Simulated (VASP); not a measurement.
# GaTc (P1) in VASP: single point with PBEsol

Aim: the single point of GaTc with PBEsol.

Everything below comes from runs of VASP 6.6.1. Logs are shortened: lines on timing, memory, paths and dates and some standing lists are left out, and cuts for length are marked.

### 1 The cell of the first run

The typed cell holds 8 atoms: a = 5.718 Å, b = 5.718 Å, c = 4.076 Å, α = 90.00°, β = 90.00°, γ = 120.00°.

### 2 Single point, PBEsol

The input, INCAR:

```
SYSTEM = GaTc
PREC     = Accurate       ! precision mode
ENCUT    = 400            ! plane-wave cutoff, eV
EDIFF    = 1E-6           ! SCF threshold, eV
ISMEAR   = -1             ! smearing method
SIGMA    = 0.1            ! smearing width, eV
LREAL    = .FALSE.        ! projectors in reciprocal space
LASPH    = .TRUE.         ! aspherical terms in the spheres
NELM     = 120            ! most SCF steps
ALGO     = Normal         ! electronic algorithm
ISIF     = 2              ! what is computed and relaxed
LWAVE    = .FALSE.        ! write WAVECAR
LCHARG   = .FALSE.        ! write CHGCAR
GGA      = PS             ! functional
NBANDS   = 62             ! bands
GGA_COMPAT= .FALSE.
```

The input, KPOINTS:

```
regular mesh
0
G
  2 2 2
  0 0 0
```

The input, POSCAR:

```
GaTc
1.0
    5.7177408800      0.0000000000      0.0000000000
   -2.8588704400      4.9517088600      0.0000000000
    0.0000000000      0.0000000000      4.0762936600
Ga Tc
4 4
Direct
    0.3220432868      0.1750359370      0.5046459288
    0.3602795771      0.7010353593      0.4884228581
    0.8387307473      0.1713337807      0.4984398008
    0.8240746973      0.6322205300      0.5324601663
    0.1910036792      0.3265935146      0.0048306137
    0.1440360239      0.8242257603      0.0028457224
    0.6757863634      0.3387947570     -0.0159438955
    0.6474410880      0.8344909034     -0.0088011324
```

Potentials or basis: VASP PAW PBE potentials, release 64 (Ga_d, Tc_pv).

On the command line:

```sh
> cat potpaw_PBE.64/Ga_d/POTCAR potpaw_PBE.64/Tc_pv/POTCAR > POTCAR
> mpirun -np 1 vasp_std > vasp.out
```

OUTCAR:

```text
SYSTEM = GaTc
   PREC = Accurate
   ENCUT = 400
   EDIFF = 1E-6
   ISMEAR = -1
   LREAL = .FALSE.
   LASPH = .TRUE.
   NELM = 120
   ISIF = 2
   GGA = PS

 ion  position               nearest neighbor table
   1  0.322  0.175  0.505-   5 2.47   5 2.47   7 2.63   6 2.67   6 2.68   7 2.75   3 2.75   4 2.75
                             2 2.83   2 2.91
   2  0.360  0.701  0.488-   8 2.48   8 2.50   6 2.61   6 2.70   5 2.71   3 2.71   5 2.81   1 2.83
                             4 2.87   4 2.89   1 2.91
   3  0.839  0.171  0.498-   7 2.57   8 2.61   7 2.66   8 2.66   5 2.67   4 2.68   5 2.71   2 2.71
                             1 2.75
   4  0.824  0.632  0.532-   7 2.35   6 2.49   8 2.65   7 2.67   3 2.68   6 2.68   1 2.75   2 2.87
                             2 2.89   8 2.90
   5  0.191  0.327  0.005-   1 2.47   1 2.47   3 2.67   3 2.71   2 2.71   7 2.74   6 2.75   8 2.77
                             2 2.81   8 2.97   7 2.98   6 2.99
   6  0.144  0.824  0.003-   4 2.49   2 2.61   1 2.67   1 2.68   4 2.68   2 2.70   7 2.73   5 2.75
                             8 2.85   8 2.87   5 2.99   7 2.99
   7  0.676  0.339  0.984-   4 2.35   3 2.57   1 2.63   3 2.66   4 2.67   6 2.73   5 2.74   1 2.75
                             8 2.81   8 2.92   5 2.98   6 2.99
   8  0.647  0.834  0.991-   2 2.48   2 2.50   3 2.61   4 2.65   3 2.66   5 2.77   7 2.81   6 2.85
                             6 2.87   4 2.90   7 2.92   5 2.97

  LATTYP: Found a hexagonal cell.
 ALAT       =     5.7177408800
 C/A-ratio  =     0.7129203204

  Lattice vectors:

 A1 = (   5.7177408800,   0.0000000000,   0.0000000000)
 A2 = (  -2.8588704400,   4.9517088600,   0.0000000000)
 A3 = (   0.0000000000,   0.0000000000,   4.0762936600)

Analysis of symmetry for initial positions (statically):
=====================================================================
 Subroutine PRICEL returns:
 Original cell was already a primitive cell.

 Routine SETGRP: Setting up the symmetry group for a
 hexagonal supercell.

 Subroutine GETGRP returns: Found  1 space group operations
 (whereof  1 operations were pure point group operations)
 out of a pool of 24 trial point group operations.

The static configuration has the point symmetry C_1 .

Analysis of symmetry for dynamics (positions and initial velocities):
=====================================================================
 Subroutine PRICEL returns:
 Original cell was already a primitive cell.

 Routine SETGRP: Setting up the symmetry group for a
 hexagonal supercell.

 Subroutine GETGRP returns: Found  1 space group operations
 (whereof  1 operations were pure point group operations)
 out of a pool of 24 trial point group operations.

The dynamic configuration has the point symmetry C_1 .

 Subroutine INISYM returns: Found  1 space group operations
 (whereof  1 operations are pure point group operations),
 and found     1 'primitive' translations

----------------------------------------------------------------------------------------

                                     Primitive cell

  volume of cell :     115.4104

  direct lattice vectors                    reciprocal lattice vectors
     5.717740880  0.000000000  0.000000000     0.174894249  0.100975242  0.000000000
    -2.858870440  4.951708860  0.000000000     0.000000000  0.201950484  0.000000000
     0.000000000  0.000000000  4.076293660     0.000000000  0.000000000  0.245320893

  length of vectors
     5.717740880  5.717740885  4.076293660     0.201950484  0.201950484  0.245320893

  position of ions in fractional coordinates (direct lattice)
     0.322043287  0.175035937  0.504645929
     0.360279577  0.701035359  0.488422858
     0.838730747  0.171333781  0.498439801
     0.824074697  0.632220530  0.532460166
     0.191003679  0.326593515  0.004830614
     0.144036024  0.824225760  0.002845722
     0.675786363  0.338794757  0.984056104
     0.647441088  0.834490903  0.991198868

  ion indices of the primitive-cell ions
   primitive index   ion index
                 1           1
                 2           2
                 3           3
                 4           4
                 5           5
                 6           6
                 7           7
                 8           8

----------------------------------------------------------------------------------------

 KPOINTS: regular mesh

Automatic generation of k-mesh.
 Grid dimensions read from file:
 generate k-points for:    2    2    2

 Generating k-lattice:

  Cartesian coordinates                     Fractional coordinates (reciprocal lattice)
     0.087447125  0.050487621  0.000000000     0.500000000 -0.000000000  0.000000000
     0.000000000  0.100975242  0.000000000     0.000000000  0.500000000  0.000000000
     0.000000000  0.000000000  0.122660446     0.000000000  0.000000000  0.500000000

  Length of vectors
     0.100975242  0.100975242  0.122660446

  Shift w.r.t. Gamma in fractional coordinates (k-lattice)
     0.000000000  0.000000000  0.000000000

 Subroutine IBZKPT returns following result:
 ===========================================

 Found      8 irreducible k-points:

 Following reciprocal coordinates:
            Coordinates               Weight
  0.000000  0.000000  0.000000      1.000000
  0.500000  0.000000  0.000000      1.000000
  0.000000  0.500000  0.000000      1.000000
  0.500000  0.500000  0.000000      1.000000
  0.000000  0.000000  0.500000      1.000000
  0.500000  0.000000  0.500000      1.000000
  0.000000  0.500000  0.500000      1.000000
  0.500000  0.500000  0.500000      1.000000
   k-points           NKPTS =      8   k-points in BZ     NKDIM =      8   number of bands    NBANDS=     62
   number of dos      NEDOS =    301   number of ions     NIONS =      8
   total plane-waves  NPLWV =  44800
   dimension x,y,z NGX =    40 NGY =   40 NGZ =   28
   dimension x,y,z NGXF=    80 NGYF=   80 NGZF=   56
   ions per type =               4   4
   NGX,Y,Z   is equivalent  to a cutoff of  11.63, 11.63, 11.42 a.u.
   NGXF,Y,Z  is equivalent  to a cutoff of  23.26, 23.26, 22.84 a.u.
 SYSTEM =  GaTc
   PREC   = accura    normal or accurate (medium, high low for compatibility)
   ISTART =      0    job   : 0-new  1-cont  2-samecut
   ICHARG =      2    charge: 1-file 2-atom 10-const
   ISPIN  =      1    spin polarized calculation?
   LNONCOLLINEAR =      F non collinear calculations
   LSORBIT =      F    spin-orbit coupling
   LASPH  =      T    aspherical Exc in radial PAW
   ENCUT  =  400.0 eV  29.40 Ry    5.42 a.u.   9.32  9.32  6.65*2*pi/ulx,y,z
   NELM   =    120;   NELMIN=  2; NELMDL= -5     # of ELM steps
   EDIFF  = 0.1E-05   stopping-criterion for ELM
   LREAL  =      F    real-space projection
   EDIFFG = 0.1E-04   stopping-criterion for IOM
   NSW    =      0    number of steps for IOM
   IBRION =     -1    ionic relax: 0-MD 1-quasi-New 2-CG
   NFREE  =      0    steps in history (QN), initial steepest desc. (CG)
   ISIF   =      2    stress and relaxation
   ISYM   =      2    0-nonsym 1-usesym 2-fastsym
   POTIM  = 0.5000    time-step for ionic-motion
   TEBEG  =    0.0;   TEEND  =   0.0 temperature during run
   PSTRESS=    0.0 pullay stress
   NELECT =     104.0000    total number of electrons
   NUPDOWN=      -1.0000    fix difference up-down
   EMIN   =  10.00;   EMAX   =-10.00  energy-range for DOS
   EFERMI =   0.00;   METHOD = LEGACY
   ISMEAR =    -1;   SIGMA  =   0.10  broadening in eV -4-tet -1-fermi 0-gaus
   EFERMI_NEDOS =   21; number of points for ismear=-14 and -15
   IALGO  =     38    algorithm
   IMIX   =      4    mixing-type and parameters
     AMIX     =   0.40;   BMIX     =  1.00
     AMIX_MAG =   1.60;   BMIX_MAG =  1.00
  volume/ion in A,a.u.               =      14.43        97.35
  Fermi-wavevector in a.u.,A,eV,Ry     =   1.581264  2.988155 34.019932  2.500394
  Thomas-Fermi vector in A             =   2.681366
   LORBIT       =      0    0 simple, 1 ext, 2 COOP (PROOUT), +10 PAW based schemes
   GGA     = PS    functional components
   LHFCALC =     F    Hartree Fock is set to
   AEXX    =    0.0000 exact exchange contribution
   IVDW    =     0    specifies the selected vdW correction
   LEPSILON=     F    determine dielectric tensor
   LRPA    =     F    only Hartree local field effects (RPA)
 non-spin polarized calculation
  energy-cutoff  :      400.00
  volume of cell :      115.41
 maximum number of plane-waves:      2120
 NGX is ok and might be reduce to    40
   NGX = 19   NGY = 19   NGZ = 13

 number of electron     104.0000000 magnetization

 Free energy of the ion-electron system (eV)
  ---------------------------------------------------
  ext. energy  EPLUGINS =         0.00000000
  ---------------------------------------------------
  free energy    TOTEN  =       -57.90986331 eV

  energy without entropy =      -57.59320995  energy(sigma->0) =      -57.75153663

 E-fermi :   9.8586     XC(G=0): -13.2183

 val. band max:        9.8549907225   @ k =   0.5000   0.0000   0.0000
 cond. band min:       9.8668753844   @ k =   0.5000   0.0000   0.5000
 fundamental gap:      0.0118846619
 Fermi energy:         9.8585826524

 k-point     1 :       0.0000    0.0000    0.0000
  band No.  band energies     occupation
      1     -29.1987      2.00000
      2     -29.1543      2.00000
      3     -29.1491      2.00000
      4     -28.6762      2.00000
      5     -28.6722      2.00000
      6     -28.6455      2.00000
[... 54 lines left out ...]
     61      16.0227      0.00000
     62      16.0805      0.00000

 k-point     2 :       0.5000    0.0000    0.0000
  band No.  band energies     occupation
      1     -29.0637      2.00000
      2     -29.0480      2.00000
      3     -28.9317      2.00000
      4     -28.8502      2.00000
      5     -28.7626      2.00000
      6     -28.7357      2.00000
[... 379 lines left out ...]
     61      14.5962      0.00000
     62      14.6246      0.00000

 k-point     8 :       0.5000    0.5000    0.5000
  band No.  band energies     occupation
      1     -29.1046      2.00000
      2     -29.0284      2.00000
      3     -28.8988      2.00000
      4     -28.8223      2.00000
      5     -28.7884      2.00000
      6     -28.7257      2.00000
[... 54 lines left out ...]
     61      14.6925      0.00000
     62      14.8644      0.00000

------------------------ aborting loop because EDIFF is reached ----------------------------------------

  FORCE on cell =-STRESS in cart. coord.  units (eV):
  Direction    XX          YY          ZZ          XY          YZ          ZX
  --------------------------------------------------------------------------------------
  -------------------------------------------------------------------------------------
  Total       -6.3910454     -6.4269747     16.6233062      0.1514505     -1.0827018      0.4459090
  in kB      -88.7232515    -89.2220373    230.7719135      2.1025009    -15.0305343      6.1903009
  external PRESSURE =      17.6088749 kB  Pullay stress =       0.0000000 kB

 VOLUME and BASIS-vectors are now :
 -----------------------------------------------------------------------------
  energy-cutoff  :      400.00
  volume of cell :      115.41
      direct lattice vectors                 reciprocal lattice vectors
     5.717740880  0.000000000  0.000000000     0.174894249  0.100975242  0.000000000
    -2.858870440  4.951708860  0.000000000     0.000000000  0.201950484  0.000000000
     0.000000000  0.000000000  4.076293660     0.000000000  0.000000000  0.245320893

 POSITION                                       TOTAL-FORCE (eV/Angst)
 -----------------------------------------------------------------------------------
      1.34095      0.86673      2.05709         0.336810     -0.660771     -0.257155
      0.05582      3.47132      1.99095        -0.664383     -0.487906      0.456337
      4.30582      0.84839      2.03179         0.349401     -0.196595     -0.308017
      2.90441      3.13057      2.17046        -0.121102      1.316036     -2.631118
      0.15842      1.61720      0.01969        -0.874981      0.403718     -0.335927
     -1.53279      4.08133      0.01160         0.482619      0.418720      0.211002
      2.89540      1.67761      4.01130        -0.545515     -0.936880      2.439176
      1.31620      4.13216      4.04042         1.037151      0.143679      0.425703
 -----------------------------------------------------------------------------------
    total drift:                                0.000228     -0.000711      0.000299

  FREE ENERGIE OF THE ION-ELECTRON SYSTEM (eV)
  ---------------------------------------------------
  free  energy   TOTEN  =       -57.9098633104 eV

  energy  without entropy=      -57.5932099454  energy(sigma->0) =      -57.75153663
```

Run time: 88 s. Hardware: 1 thread of Intel Xeon Platinum 8488C (Sapphire Rapids), shared host; peak memory 0.2 GiB.

What came out:

- Free energy: -57.9099 eV
- Pressure: 1.8 GPa
- Largest force: 2.944 eV/Å
- Band gap on the k mesh: zero (bands 52 and 53 overlap by 0.69 eV)

Forces in eV/Å, atoms in the order of the input:
```
Ga   0.337 -0.661 -0.257
Ga  -0.664 -0.488  0.456
Ga   0.349 -0.197 -0.308
Ga  -0.121  1.316 -2.631
Tc  -0.875  0.404 -0.336
Tc   0.483  0.419  0.211
Tc  -0.546 -0.937  2.439
Tc   1.037  0.144  0.426
```

Caveat: the k points lie up to 0.77 Å⁻¹ apart, too coarse for converged energies and pressures of a metal; the PAW data sets were made with another functional, which shifts forces and pressure a little.
